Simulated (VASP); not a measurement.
All values below come from revPBE GGA, VASP's PBE PAW potentials (set 64) (plane waves; VASP 6.6.1). For the first row: Numerical set-up: 520 eV cut-off, 11×11×11 Γ-centred mesh, Gaussian smearing of 0.050 eV, potentials Li_sv H.

```csv
system,energy (eV/atom)
LiH (rock salt),-3.0044
Li atom,-0.3061
H atom,-1.2010
```

Atoms are spin-polarised in a large box without symmetry, with the spin fixed by Hund's rule (one unpaired s electron each); no zero-point energy is added.

### Question
What is the cohesive energy per atom of LiH?

### Answer
The references average (1×(-0.3061) + 1×(-1.2010))/2 = -0.7536 eV, so the cohesive energy is -0.7536 − (-3.0044) = 2.251 eV/atom. Measured: 2.490 eV/atom at 0 K (as given by Daniel Mejia-Rodriguez et al., Physical Review B (2018), arXiv:1807.09216; static lattice: zero-point vibration energy added).
